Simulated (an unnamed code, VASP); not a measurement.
# Cu2O (Cuprite): VASP beside the unnamed code, part 2 of 3

One calculation is typed for both programs; each brings its own data sets and cutoff. How far apart do they land?

VASP 6.6.1 and the unnamed code.

So far: Set-up; VASP: band structure, r2SCAN-EpsX.

### 3. The unnamed code: band structure, r2SCAN-EpsX

Level of this step: the unnamed code beside VASP: Kohn-Sham DFT, plane waves, r2SCAN-EpsX (unnamed code).

The unnamed code runs on its default PAW (the set named soft_2) files.

The same cell, functional, mesh and smearing now go to the unnamed code, which takes its cutoff from its data sets.

The input, input.yaml:

```yaml
crystal:
  lattice:
    - [4.2685, 0.0, 0.0]
    - [0.0, 4.2685, 0.0]
    - [0.0, 0.0, 4.2685]
  atoms:
    - { symbol: Cu, position: [0.25, 0.25, 0.25] }
    - { symbol: Cu, position: [0.25, 0.75, 0.75] }
    - { symbol: Cu, position: [0.75, 0.75, 0.25] }
    - { symbol: Cu, position: [0.75, 0.25, 0.75] }
    - { symbol: O, position: [0.0, 0.0, 0.0] }
    - { symbol: O, position: [0.5, 0.5, 0.5] }
hamiltonian:
  xc: { exchange: r2scan, correlation: r2scan, exx: { coeff: 0.111 } }
  pseudopotentials: { kind: paw }
kpoints:
  mp_grid: { grid: [3, 3, 3] }
  band_path:
    path:
      - [0.0, 0.0, 0.0]
      - [0.0, 0.3, 0.0]
      - [0.0, 0.5, 0.0]
      - [0.3, 0.5, 0.0]
      - [0.5, 0.5, 0.0]
      - [0.2, 0.2, 0.0]
      - [0.1, 0.1, 0.1]
      - [0.4, 0.4, 0.4]
      - [0.4, 0.5, 0.4]
      - [0.1, 0.5, 0.1]
      - [0.5, 0.5, 0.1]
      - [0.5, 0.5, 0.5]
    npoints: 1
scf:
  occupations: { method: gaussian, width: 0.02 }
  n_extra_bands: 9
output:
  forces: true
  stress: true
  eigenvalues: true
  write_density: true
  write_potential: true
  elf: true
  volumetric_format: npy
```

Launch:

```bash
dft run input.yaml --threads 4 --pin off --max-ram 9216MiB --backend cpu --events-out ev --progress --plain --runs-dir out
```

Numbers of over 12 decimals in the logs are rounded to 6 here.

What it wrote:

```text
Warning: output.stress: scf.convergence.dr2_threshold = 1e-7 eV (the SCF's general default) is looser than the 6e-10 eV advised for a printed stress (1e-10 eV for each atom of the cell: 6). What an SCF threshold leaves in a stress goes as its square root, and in the free energy as the threshold itself, and one threshold admits the most on a small cell: [figures from the program's tests cut] Set scf.convergence.dr2_threshold to 6e-10 eV or tighter. The threshold is an SCF's pass mark: one that does not reach it within its budget of iterations ends unconverged, or closes short of it on a stop that the run arms, and scf.convergence.dr2_threshold's page says what that costs each kind of run
Warning: output.stress: scf.exx.energy_threshold = 1e-6 eV is looser than the 6e-8 eV advised for a stress under a hybrid functional (1e-8 eV for each atom of the cell: 6). Every SCF of the exchange loop can meet its threshold on dr2 while the loop round them stops early: no threshold on dr2 bounds what that leaves in the stress. Set scf.exx.energy_threshold to 6e-8 eV or tighter. The threshold is the loop's pass mark: a loop that does not reach it within its budget of cycles ends unconverged, and scf.exx.energy_threshold's page has the law
scf.n_extra_bands = 9 over 44 filled bands (N_el = 88.0): the run solves 53 bands
Engine: dft, aarch64-unknown-linux-gnu
Pseudopotentials: kind: paw
Pseudopotential: Cu, paw, valence charge 19, recommended cutoff 500 eV (meta_gga), Cu.paw
Pseudopotential: O, paw, valence charge 6, recommended cutoff 500 eV (meta_gga), O.paw
Functional definition: unnamed
  parameter a_1 = 0.111
  exchange = (1 - a_1)*r2scan_x + a_1*exact_x
  correlation = r2scan_c
Crystal: 6 atoms, lattice volume = 77.772 Å³
Basis set: ecut = 500 eV, 1935 PW (Γ), exchange–correlation on 128×128×128 points (64 copies of the dense FFT grid, shifted against one another)
Bands: 53, of which v1, the nominal top of the filled ones, is band 44 counted from 1 (43 counted from 0)
Symmetry: 48 space group operations
Space group: Pn-3m (ITA 224), of the structure as read, at distance tolerance 4.3e-5 Å
k-points: 4 of 27
Non-local potential: Cu, projectors of the file, l = 0: 3, l = 1: 2, l = 2: 3, l = 3: 1
Non-local potential: O, projectors of the file, l = 0: 2, l = 1: 2, l = 2: 1
PAW form: soft (Blöchl's): semilocal exchange-correlation on the pseudo side does not see the compensation charge
PAW frozen core: Cu, regenerated for the run's functional, and the local potential with it (the file was generated under x = pbe(κ = 0.804, μ = 0.219515), c = pbe(β = 0.066725))
PAW frozen core: O, regenerated for the run's functional, and the local potential with it (the file was generated under x = pbe(κ = 0.804, μ = 0.219515), c = pbe(β = 0.066725))
PAW one-centre angular grid: Cu, 590 points (default); XC on 160 Gauss nodes
PAW one-centre angular grid: O, 302 points (default); XC on 160 Gauss nodes
Initial density: superposition of atomic densities (neutral atoms: chi_scale 0, normalization atom), corrected by the library's trained network
Initial wavefunctions: pseudopotential atomic-orbital guess
Functional: x = r2scan, c = r2scan; τ floored in thin density (d = 2e-4 eV/Å³), warm-up for x = 0.889 r2scan + 0.111 exact, c = r2scan; τ floored in thin density (d = 2e-4 eV/Å³)
SCF iter   1: F=—  HF=-27659.871512 eV  |F-HF|=—  |Δ(HF+E_count)|=         —  Δρ=3.51e-2  dr2=5.74e-1  dr2_τ=1.17e-1  ethr=1.77e-3  ⟨swp⟩=10.2  Hψ=954  notcnv=0
preconditioner: auto → none  [insulator: Δε(μ)=0.742 eV  Ē_g=10.720 eV  σ=0.020 eV  W_gap=1.00  n_scr=26 (ndim 8)  ℏωp=31.5 eV  f_vac=0.022  D(μ)=0.00/eV (n_scr^D=0)]
SCF iter   2: F=—  HF=-27660.009230 eV  |F-HF|=—  |Δ(HF+E_count)|=   1.38e-1  Δρ=4.17e-2  dr2=7.87e-1  dr2_τ=5.66e-3  ethr=6.53e-4  ⟨swp⟩=4.0  Hψ=657  notcnv=0
iter 3 solved again at ethr=5.52e-6 eV; its pass at ethr=6.53e-4 eV (dr2=4.86e-3 eV) is discarded
SCF iter   3: F=—  HF=-27659.808006 eV  |F-HF|=—  |Δ(HF+E_count)|=   2.01e-1  Δρ=4.04e-3  dr2=4.45e-3  dr2_τ=7.15e-4  ethr=5.52e-6  ⟨swp⟩=3.8  Hψ=997  notcnv=0  defer=1
SCF iter   4: F=—  HF=-27659.806619 eV  |F-HF|=—  |Δ(HF+E_count)|=   1.39e-3  Δρ=1.61e-3  dr2=1.71e-3  dr2_τ=4.25e-4  ethr=5.05e-6  ⟨swp⟩=4.0  Hψ=647  notcnv=0
SCF iter   5: F=—  HF=-27659.806426 eV  |F-HF|=—  |Δ(HF+E_count)|=   1.93e-4  Δρ=3.95e-4  dr2=9.78e-5  dr2_τ=3.11e-6  ethr=1.94e-6  ⟨swp⟩=3.0  Hψ=458  notcnv=0
SCF iter   6: F=-27659.806409 eV  HF=-27659.806427 eV  |F-HF|=1.82e-5  |Δ(HF+E_count)|=   1.20e-6  Δρ=2.41e-4  dr2=3.58e-5  dr2_τ=1.55e-6  ethr=1.11e-7  ⟨swp⟩=3.0  Hψ=493  notcnv=0
SCF 1 stopped early in 6 iterations: F = -27659.806409 eV  dr2 = 3.58e-5
  greatest PAW one-centre occupation: 1.000 electrons in one spin orbital (limit 2), on the Cu atom at site 3 (counted from 0), in its partial waves of l = 0
Initial density: handed on by an earlier stage of this run
Initial wavefunctions: those handed on with the density
Functional: x = 0.889 r2scan + 0.111 exact, c = r2scan; τ floored in thin density (d = 2e-4 eV/Å³)
Frozen-core exchange: fock
SCF iter   1: F=—  HF=-27655.686538 eV  |F-HF|=—  |Δ(HF+E_count)|=         —  Δρ=2.14e-2  dr2=2.54e-1  dr2_τ=6.20e-4  ethr=4.07e-7  ⟨swp⟩=5.5  Hψ=954  notcnv=0
preconditioner: auto → none  [insulator: Δε(μ)=1.715 eV  Ē_g=11.941 eV  σ=0.020 eV  W_gap=1.00  n_scr=26 (ndim 8)  ℏωp=31.5 eV  f_vac=0.026  D(μ)=0.00/eV (n_scr^D=0)]
SCF iter   2: F=—  HF=-27655.641910 eV  |F-HF|=—  |Δ(HF+E_count)|=   4.46e-2  Δρ=2.89e-3  dr2=5.49e-3  dr2_τ=2.73e-4  ethr=4.07e-7  ⟨swp⟩=5.0  Hψ=848  notcnv=0
SCF iter   3: F=—  HF=-27655.648652 eV  |F-HF|=—  |Δ(HF+E_count)|=   6.74e-3  Δρ=2.28e-3  dr2=2.99e-3  dr2_τ=3.86e-5  ethr=4.07e-7  ⟨swp⟩=4.0  Hψ=660  notcnv=0
SCF iter   4: F=—  HF=-27655.648222 eV  |F-HF|=—  |Δ(HF+E_count)|=   4.30e-4  Δρ=3.40e-4  dr2=5.64e-5  dr2_τ=8.40e-6  ethr=4.07e-7  ⟨swp⟩=4.0  Hψ=615  notcnv=0
SCF iter   5: F=—  HF=-27655.648336 eV  |F-HF|=—  |Δ(HF+E_count)|=   1.15e-4  Δρ=3.08e-4  dr2=4.12e-5  dr2_τ=2.73e-7  ethr=5.59e-8  ⟨swp⟩=4.0  Hψ=517  notcnv=0
SCF iter   6: F=-27655.648324 eV  HF=-27655.648326 eV  |F-HF|=2.40e-6  |Δ(HF+E_count)|=   1.02e-5  Δρ=8.79e-5  dr2=3.78e-6  dr2_τ=3.75e-8  ethr=4.62e-8  ⟨swp⟩=3.2  Hψ=412  notcnv=0
SCF 2 stopped early in 6 iterations: F = -27655.648324 eV  dr2 = 3.78e-6
hybrid outer 1: dexx = +7.556e-3 eV, tail = 1.90e-5 eV
Frozen-core exchange: fock
SCF iter   1: F=—  HF=-27655.648436 eV  |F-HF|=—  |Δ(HF+E_count)|=         —  Δρ=4.57e-5  dr2=1.45e-6  dr2_τ=4.65e-8  ethr=1.08e-7  ⟨swp⟩=3.0  Hψ=458  notcnv=0
preconditioner: auto → none  [insulator: Δε(μ)=1.722 eV  Ē_g=11.811 eV  σ=0.020 eV  W_gap=1.00  n_scr=26 (ndim 8)  ℏωp=31.5 eV  f_vac=0.029  D(μ)=0.00/eV (n_scr^D=0)]
SCF iter   2: F=—  HF=-27655.648437 eV  |F-HF|=—  |Δ(HF+E_count)|=   1.43e-7  Δρ=7.49e-6  dr2=3.55e-8  dr2_τ=4.19e-9  ethr=1.42e-9  ⟨swp⟩=4.0  Hψ=568  notcnv=0
SCF iter   3: F=—  HF=-27655.648437 eV  |F-HF|=—  |Δ(HF+E_count)|=   1.83e-7  Δρ=1.26e-5  dr2=8.46e-8  dr2_τ=5.04e-10  ethr=1.66e-11  ⟨swp⟩=4.0  Hψ=646  notcnv=0
SCF iter   4: F=-27655.648437 eV  HF=-27655.648437 eV  |F-HF|=1.33e-9  |Δ(HF+E_count)|=   1.57e-8  Δρ=2.03e-6  dr2=2.45e-9  dr2_τ=2.29e-11  ethr=1.66e-11  ⟨swp⟩=4.0  Hψ=566  notcnv=0
SCF 3 converged in 4 iterations: F = -27655.648437 eV  dr2 = 2.45e-9
  Residual-converged pass: ⟨swp⟩=2.2  Hψ=349  notcnv=0  max |occ|·‖R‖ = 2.1e-6 eV (tolerance 2.4e-6 eV)  dr2=2.43e-9  dr2_τ=2.19e-11  dr2_onsite=6.99e-10  max |Δocc| = 0.0e0
hybrid outer 2: dexx = +1.930e-7 eV, tail = 8.79e-9 eV, Δε = 1.72e-3 eV (about 4.98e-5 eV left of the loop's levels)
NSCF: frozen V_eff on 12 k-points
hybrid SCF converged: 2 outer / 10 inner (+6 warm-up), last move |dexx| = 1.93e-7 eV, tail = 8.79e-9 eV
Stability not checked: this state was not tested for a lower state beside it, because the functional holds exact exchange (a hybrid, or Hartree-Fock), whose exchange loop this test does not read (fock_operator; see scf.lower_state_search)
Free energy (F): -27655.648437 eV
Frozen-core exchange: fock
Harris-Foulkes:  -27655.648437 eV  (|F-HF|=1.33e-9)
Internal energy: -27655.648437 eV  (E = F + TS)
E sigma→0 (E₀):  -27655.648437 eV
Fermi energy:    10.954287 eV
--- Per-component energies (eV) ---
  E_band       = -2060.265917
  E_kinetic    = 1548.505530
  E_local      = -19873.713503  (includes V_loc(G=0)·N_el)
  E_nonlocal   = 1715.803168
  E_hartree    = 8713.937768
  E_xc         = -426.024711
  E_vxc        = -622.613078  (∫ρ·V_xc dr)
  E_exx        = -227.096877  (= α·E_x^exact, valence–valence)
  E_paw        = -6879.665183  (= ΣΔE_a)
  E_vpaw       = -1842.896632  (= ΣTr[D̂ρ^β])
  E_aug_tail   = 0.002551  (compensation charges beyond the density's cutoff)
  E_vtau       = 40.972263  (kinetic-family band-sum trace: ∫τ·v_τ [+ j·A + Jᵃ·Aᵃ] dr)
  E_ewald      = -12225.864819
  E_core_change = -1.532361  (= ΣΔE_core)
  E_smearing   = -0.000000  (= −TS)
  E_closure    = -0.000000  (closes the sum)
  Σ components = -27655.648437   (vs F -27655.648437, Δ=0.00e0)
--- Forces (eV/Å), atoms counted from 1 ---
  atom   1  Cu     0.00000000    -0.00000000     0.00000000
  atom   2  Cu     0.00000000     0.00000000     0.00000000
  atom   3  Cu     0.00000000     0.00000000     0.00000000
  atom   4  Cu     0.00000000    -0.00000000     0.00000000
  atom   5  O      0.00000000     0.00000000    -0.00000000
  atom   6  O      0.00000000     0.00000000     0.00000000
  max |Σ_I F_I| component: 2.31e-18 eV/Å
--- Stress (GPa, compression-positive) ---
       -1.562758       0.000000       0.000000
        0.000000      -1.562758       0.000000
        0.000000       0.000000      -1.562758
  P = ⅓ Tr σ = -1.5628 GPa (-15.628 kbar)
--- Band table (eV) ---
  k-point 0: bands = [... 40 lower, 8.1565, 10.0932, 10.0932, 10.0932, 11.8151, 12.4568, 12.4568, 19.7233, ... 5 higher]
  k-point 1: bands = [... 40 lower, 8.3649, 8.3649, 9.8659, 9.8659, 12.7532, 13.9877, 14.0450, 17.4182, ... 5 higher]
  k-point 2: bands = [... 40 lower, 8.4559, 8.4907, 9.4115, 9.6692, 13.1789, 13.7236, 14.9495, 15.7938, ... 5 higher]
  k-point 3: bands = [... 40 lower, 8.6881, 9.2099, 9.2099, 9.4093, 13.6676, 14.3415, 14.3415, 15.5710, ... 5 higher]
```

Elapsed: 52 s, on 4 threads of Arm Neoverse V1, shared host; peak memory 0.88 GiB.

### 4. Differences

Known differences besides the PAW data sets themselves: exact exchange at q = 0 is treated differently, which shows on coarse meshes; VASP keeps PBE cores, the unnamed code makes them for the functional; the data sets hold 88 valence electrons in the unnamed code (default PAW (the set named soft_2) files) and 56 in VASP; the cutoff is 500 eV in the unnamed code and 520 eV in VASP; VASP takes a coarser grid for exact exchange (PRECFOCK = Fast). Total energies have different zeros and are not compared.

Both answers:

```csv
quantity,unnamed code,VASP,difference
gap over the path points (eV),1.722,1.730,-0.009
```

Levels at points of the path, from each program's valence-band top (eV; 4 filled, then empty):

```csv
k (reciprocal lattice),unnamed code,VASP
0.000 0.000 0.000,-1.94 0.00 0.00 0.00 1.72 2.36 2.36,-1.94 0.00 0.00 0.00 1.73 2.39 2.39
0.000 0.300 0.000,-1.80 -1.71 -0.19 -0.19 2.50 3.63 3.90,-1.79 -1.69 -0.20 -0.20 2.50 3.65 3.92
0.000 0.500 0.000,-1.51 -1.51 -0.34 -0.34 3.52 3.52 5.45,-1.50 -1.50 -0.35 -0.35 3.53 3.53 5.47
0.300 0.500 0.000,-1.57 -1.57 -0.57 -0.57 3.40 3.40 5.17,-1.55 -1.55 -0.57 -0.57 3.41 3.41 5.18
0.500 0.500 0.000,-1.53 -1.53 -0.67 -0.67 3.12 3.12 5.19,-1.52 -1.52 -0.67 -0.67 3.14 3.14 5.20
0.200 0.200 0.000,-1.91 -1.17 -0.49 -0.17 2.39 3.50 3.95,-1.91 -1.16 -0.49 -0.18 2.40 3.52 3.96
0.100 0.100 0.100,-2.00 -0.46 -0.46 -0.07 1.99 3.07 3.07,-2.00 -0.46 -0.46 -0.07 2.00 3.09 3.09
0.400 0.400 0.400,-1.02 -0.83 -0.76 -0.76 3.65 3.90 3.90,-1.02 -0.83 -0.76 -0.76 3.67 3.92 3.92
0.400 0.500 0.400,-0.86 -0.85 -0.85 -0.67 3.57 3.73 3.97,-0.86 -0.86 -0.85 -0.66 3.59 3.75 3.99
0.100 0.500 0.100,-1.59 -1.49 -0.43 -0.39 3.53 3.62 5.12,-1.58 -1.48 -0.43 -0.40 3.54 3.63 5.14
```

Among the levels compared (up to four filled and three empty ones at each point), filled levels agree within 13 meV and empty ones within 25 meV.

### 5. The unnamed code: band structure, B3LYP

The same path points are solved in both programs, so levels can be compared one by one.

Changes to input.yaml since step 3:

```diff
@@ -13,3 +13,3 @@
 hamiltonian:
-  xc: { exchange: r2scan, correlation: r2scan, exx: { coeff: 0.111 } }
+  xc: b3lyp
   pseudopotentials: { kind: paw }
```

What it wrote:

```text
[...]
Crystal: 6 atoms, lattice volume = 77.772 Å³
Basis set: ecut = 420 eV, 1503 PW (Γ), exchange–correlation on 60×60×60 points (8 copies of the dense FFT grid, shifted against one another)
Bands: 53, of which v1, the nominal top of the filled ones, is band 44 counted from 1 (43 counted from 0)
Symmetry: 48 space group operations
[...]
k-points: 4 of 27
[...]
P = ⅓ Tr σ = 5.5049 GPa (55.049 kbar)
--- Band table (eV) ---
  k-point 0: bands = [... 40 lower, 7.7117, 9.8296, 9.8296, 9.8296, 12.2719, 12.8830, 12.8830, 20.1464, ... 5 higher]
  k-point 1: bands = [... 40 lower, 7.9865, 7.9865, 9.6042, 9.6042, 13.2278, 14.4085, 14.4845, 17.8512, ... 5 higher]
  k-point 2: bands = [... 40 lower, 8.0990, 8.1325, 9.1303, 9.4034, 13.6478, 14.1744, 15.4027, 16.2510, ... 5 higher]
  k-point 3: bands = [... 40 lower, 8.3531, 8.9020, 8.9020, 9.1419, 14.1198, 14.7833, 14.7833, 16.0482, ... 5 higher]
[key lines of the parts left out:]
Free energy (F): -27666.033173 eV
Fermi energy:    11.050818 eV
```

It took 45 s on 4 threads; peak memory 0.73 GiB; 2.6 min of CPU time.

(Part 2 of 3 ends here.)

[Lines on the potential files, build, host, timing and source positions are cut from VASP's logs without a mark.]

[Logs are printed without paths, hosts, clocks, repeated set-up lines and the standing remarks that a program may print on its own settings, such as how far it seeks lower states.]

[Hosts, paths, dates, database ids (printed as entryN), source tags and the programs' standing remarks are cut or masked in the printed files.]
